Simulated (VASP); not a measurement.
## The Sommerfeld expansion tested on AlNi

Wanted: TS, pressure and Fermi level of AlNi against the smearing width, on one dense mesh.

Method: PBEsol, no spin polarisation; plane waves and PAW (Al, Ni), in the first sound run; inputs show where later runs differ, in VASP 6.6.1.

This is a report of a sequence of runs, with most program output left out.

The database entry behind the starting cell differs from later determinations by our own check (about 0.2 % short), so it need not match the best structure at ambient conditions.

### 1. Set-up

The structure is cubic, space group Pm-3m (No. 221). The conventional cell has a = 2.881 Å, b = 2.881 Å, c = 2.881 Å, α = 90.00°, β = 90.00°, γ = 90.00°. Al has 8 Ni at 2.50 Å nearest. Ni has 8 Al at 2.50 Å nearest. Farther neighbours are not listed.

Structure file:

```cif
data_structure
_symmetry_space_group_name_H-M 'P 1'
_symmetry_Int_Tables_number 1
_cell_length_a 2.8810
_cell_length_b 2.8810
_cell_length_c 2.8810
_cell_angle_alpha 90.000
_cell_angle_beta 90.000
_cell_angle_gamma 90.000
_cell_volume 23.91
loop_
_atom_site_label
_atom_site_type_symbol
_atom_site_fract_x
_atom_site_fract_y
_atom_site_fract_z
_atom_site_occupancy
Al1 Al 0.00000 0.00000 0.00000 1
Ni2 Ni 0.50000 0.50000 0.50000 1
```

### 2. Relax the crystal, PBEsol

The cell is relaxed and then held.

This step took 2 runs in a row; the last is shown.

Level: PBEsol, no spin polarisation; plane waves and PAW (Al, Ni).

Input file INCAR:

```
SYSTEM = AlNi
PREC = Accurate
ENCUT = 450
EDIFF = 1E-07
NELM = 120
ISMEAR = 1
SIGMA = 0.15
LREAL = .FALSE.
ALGO = Normal
GGA = PS
NBANDS = 12
LASPH = .TRUE.
LORBIT = 11
LWAVE = .FALSE.
LCHARG = .FALSE.
KPAR = 8
IBRION = 2
NSW = 40
ISIF = 3
EDIFFG = -0.005
POTIM = 0.4
```

Input file POSCAR:

```
AlNi
1.0
    2.8626133069      0.0000000000      0.0000000000
    0.0000000000      2.8626133069      0.0000000000
    0.0000000000      0.0000000000      2.8626133069
Al Ni
1 1
Direct
    0.0000000000      0.0000000000      0.0000000000
    0.5000000000      0.5000000000      0.5000000000
```

Input file KPOINTS:

```
Automatic mesh
0
Gamma
15 15 15
0 0 0
```

PAW data sets: Al and Ni (PBE family, release 64).

The run is started by

```console
$ mpirun -np 8 vasp_std
```

It took 2.8 s on 8 MPI ranks of Intel Xeon 6975P-C (Granite Rapids), shared host; peak memory 1.1 GiB.

Read from the output:

| Quantity | Value |
| --- | --- |
| energy(sigma→0) of the program | -11.5842 eV |
| stress, compression positive | xx, yy, zz -0.03, -0.03, -0.03 GPa |
| volume | 23.458 Å³ |
| ionic steps | 1 |

### 3. Tetrahedra, PBEsol

Tetrahedra give the density of states at the Fermi level without smearing.

Level: PBEsol, no spin polarisation; plane waves and PAW (Al, Ni).

Input file INCAR:

```
SYSTEM = AlNi
PREC = Accurate
ENCUT = 450
EDIFF = 1E-08
NELM = 100
ISMEAR = -5
SIGMA = 0.15
LREAL = .FALSE.
ALGO = Normal
GGA = PS
NBANDS = 22
LASPH = .TRUE.
LORBIT = 11
LWAVE = .FALSE.
LCHARG = .FALSE.
KPAR = 2
ISIF = 2
NEDOS = 3001
```

POSCAR is that of step 2.

Input file KPOINTS:

```
Automatic mesh
0
Gamma
26 26 26
0 0 0
```

The run is started by

```console
$ mpirun -np 2 vasp_std
```

Run time: 43 s. Hardware: 2 MPI ranks; peak memory 0.65 GiB.

Read from the output:

| Quantity | Value |
| --- | --- |
| energy(sigma→0) of the program | -11.5862 eV |

The run ends at a pressure of -0.04 GPa.

### 4. Electron temperature, PBEsol

One member in full: SIGMA = 0.2 eV.

Level: PBEsol, no spin polarisation; plane waves and PAW (Al, Ni).

Changes to INCAR since step 3:

```diff
@@ -5,4 +5,4 @@
 NELM = 100
-ISMEAR = -5
-SIGMA = 0.15
+ISMEAR = -1
+SIGMA = 0.2
 LREAL = .FALSE.
@@ -17,2 +17 @@
 ISIF = 2
-NEDOS = 3001
```

POSCAR is that of step 3.

KPOINTS is that of step 3.

The run is started by

```console
$ mpirun -np 2 vasp_std
```

It took 51 s on 2 MPI ranks; peak memory 0.58 GiB; 99 s of CPU time.

Numbers from this step:

* energy(sigma→0) of the program: -11.5859 eV
* stress, compression positive: xx, yy, zz 0.32, 0.32, 0.32 GPa

The run ends at a pressure of 0.32 GPa.

### 5. All members

Notes on database entries: that of Pm-3m AlNi differs from later determinations by our own check (about 0.2 % short).

The other members went through these steps as far as the tables show, on the same mesh; 7 runs are not shown. The session took 0.21 core hours (wall time by ranks) on a shared machine.

```csv
width kT (eV),temperature (K),free energy less that of the narrowest width (meV/atom),TS (meV/atom),pressure (GPa),shift of the Fermi level (eV)
0.025,290,0.000,0.862,-0.015,0.000
0.050,580,-1.263,3.342,-0.007,-0.004
0.075,870,-3.356,7.561,0.015,-0.003
0.100,1160,-6.314,13.602,0.052,0.000
0.150,1741,?,?,0.164,0.013
0.200,2321,-26.999,55.165,0.319,0.030
0.300,3481,-61.217,122.772,0.779,0.070
```

### 6. The Sommerfeld expansion

At low temperature TS = (π²/3) g (kT)², so TS, twice the difference of energy(sigma→0) and the free energy, over (π²/3)(kT)² is an effective density of states: 0.419, 0.406, 0.409, 0.413, 0.419, 0.415 states/eV/atom in the rows shown.

A least-squares parabola through the 6 rows shown, with σ the width in eV: g = 0.01134 σ² + 0.01156 σ + 0.4119 (states/eV/atom), r.m.s. residual 0.0046 states/eV/atom.

For the withheld row, σ = 0.15, the fit gives 0.414 states/eV/atom.

### 7. Prediction against calculation

The calculation gives 0.420 states/eV/atom, so the prediction is 0.006 states/eV/atom too low, within twice the residual of the fit.

The parabola in σ is an empirical guide, not the expansion itself. Tetrahedra give g = 0.406 states/eV/atom at the Fermi level, the limit that the series should reach at zero width.

### 8. Results

- density of states at the Fermi level, tetrahedra: 0.41 states/eV/atom
- Sommerfeld coefficient from it: 0.96 mJ per mole of atoms and K²
- pressure at the widest setting: 0.78 GPa
- error of the predicted g: -0.006 states/eV/atom

In words: Against the tetrahedron value, the effective density of states stands at +3 % at 0.025 eV, +0 % at 0.05 eV, +2 % at 0.1 eV, +2 % at 0.3 eV. The leading term holds within a tenth at the widest setting. The bare coefficient lacks the electron-phonon enhancement of measured heat capacities.

[Lines on the potential files, build, host, timing and source positions are cut from VASP's logs without a mark.]

[Logs are printed without paths, hosts, clocks, repeated set-up lines and the standing remarks that a program may print on its own settings, such as how far it seeks lower states.]

[Hosts, paths, dates, database ids (printed as entryN), source tags and the programs' standing remarks are cut or masked in the printed files.]

[In band tables of VASP the shares of atoms and orbitals are scaled to a sum of 1 inside the atoms' spheres.]
